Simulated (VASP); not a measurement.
Crystal: BaCuSeO.

```
Ba Se Cu O
1.0
     4.30966    0.00000    0.00000
     0.00000    4.30966    0.00000
     0.00000    0.00000    9.78156
Ba Se Cu O
2 2 2 2
Direct
  0.50000 0.00000 0.35977
  0.00000 0.50000 0.64023
  0.00000 0.50000 0.13032
  0.50000 0.00000 0.86968
  0.00000 0.00000 0.00000
  0.50000 0.50000 0.00000
  0.00000 0.00000 0.50000
  0.50000 0.50000 0.50000
```

The cell comes from a database or a generator and needn't be the stable form of this composition.

```yaml
Program: VASP 6.6.1
Task: single point
Functional: PBE
Potentials_or_basis: VASP PAW PBE potentials, release 64 (Ba_sv, Se, Cu, O)
Cutoff: 520 eV
k_mesh: 6 × 6 × 3
Occupations: fermi-dirac, width 0.05 eV
Spin: no spin polarisation
```

On this cell: pressure -0.2 GPa; largest force 0.176 eV/Å; band gap on the k mesh none (metal or under the smearing width).

The same run follows on a disturbed copy (atoms moved at random, drawn with an rms of 0.05 Å):

```
Ba Se Cu O
1.0
     4.30966    0.00000    0.00000
     0.00000    4.30966    0.00000
     0.00000    0.00000    9.78156
Ba Se Cu O
2 2 2 2
Direct
  0.49829 0.00045 0.35805
  0.00042 0.49934 0.63960
  0.00464 0.50008 0.13102
  0.50812 0.99719 0.87509
  0.99374 0.99614 0.99572
  0.49516 0.49685 0.00197
  0.00112 0.01510 0.49939
  0.49058 0.50751 0.49794
```

Q: What changes?

A: The energy (extrapolated to zero smearing) moves by +4.5 meV/atom; pressure 0.1 GPa; largest force 0.347 eV/Å; band gap on the k mesh none (metal or under the smearing width).

Forces on the atoms (eV/Å):
```
Ba   0.029  0.135  0.198
Ba  -0.120  0.236 -0.209
Se  -0.092 -0.040 -0.063
Se  -0.240  0.011 -0.251
Cu   0.224  0.037  0.229
Cu   0.089  0.003  0.057
O   -0.094 -0.298 -0.015
O    0.203 -0.084  0.054
```

Stress tensor (GPa, compression positive):
```
 0.07  0.00 -0.04
 0.00 -0.01  0.07
-0.04  0.07  0.14
```

Caveats: the run has no spin polarisation; semilocal functionals often make such compounds metallic where correlation or magnetic order opens a gap, which also shifts bond lengths.

Of two timed runs behind this (PBE single point; inputs of 8 atoms), the shorter needed 5.5 min of wall time and the longer 16 min, on one MPI rank of Intel Xeon Platinum 8175M (Skylake/Cascade Lake). Launch command: `mpirun -np 1 vasp_std > vasp.out`. The hosts were shared with other jobs.
